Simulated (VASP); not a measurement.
# ZrSeS: equation of state with PBEsol

The system is ZrSeS.

```
Zr Se S
1.0
     3.68140    0.00000    0.00000
    -1.84070    3.18819    0.00000
     0.00000    0.00000    6.03186
Zr Se S
1 1 1
Direct
  0.00000 0.00000 0.01331
  0.66667 0.33333 0.74169
  0.33333 0.66667 0.24500
```

The cell comes from a database or a generator and needn't be the stable form of this composition.

```json
{
  "Program": "VASP 6.6.1",
  "Task": "equation of state",
  "Functional": "PBEsol",
  "Potentials or basis": "VASP PAW PBE potentials, release 64 (Zr_sv, Se, S)",
  "Cutoff": "520 eV",
  "k mesh": "8 × 8 × 4",
  "Occupations": "gaussian, width 0.02 eV",
  "Spin": "no spin polarisation"
}
```

```json
{
  "Equilibrium volume": "23.61 Å³/atom",
  "Bulk modulus at fixed shape and positions": "90 GPa",
  "Pressure derivative of the bulk modulus": "4.1 (rough: it moves with the points fitted)"
}
```

Energy against volume, from the lowest point:
| volume (Å³/atom) | energy (meV/atom) |
| --- | --- |
| 22.655 | 11.59 |
| 23.127 | 2.84 |
| 23.599 | 0.00 |
| 24.071 | 2.47 |
| 24.543 | 9.76 |

All runs of the series together: 4 min on 1 thread of Intel(R) Xeon(R) Platinum 8488C (Sapphire Rapids), on a shared host.

Caveat: the cell was scaled at fixed shape and fractional positions, which overstates the stiffness of a crystal with free parameters, most of all of layers and chains; the PAW data sets were made with another functional, which shifts forces and pressure a little; this functional lacks dispersion, which binds the layers, so the pressure and a relaxed spacing across them are unreliable.
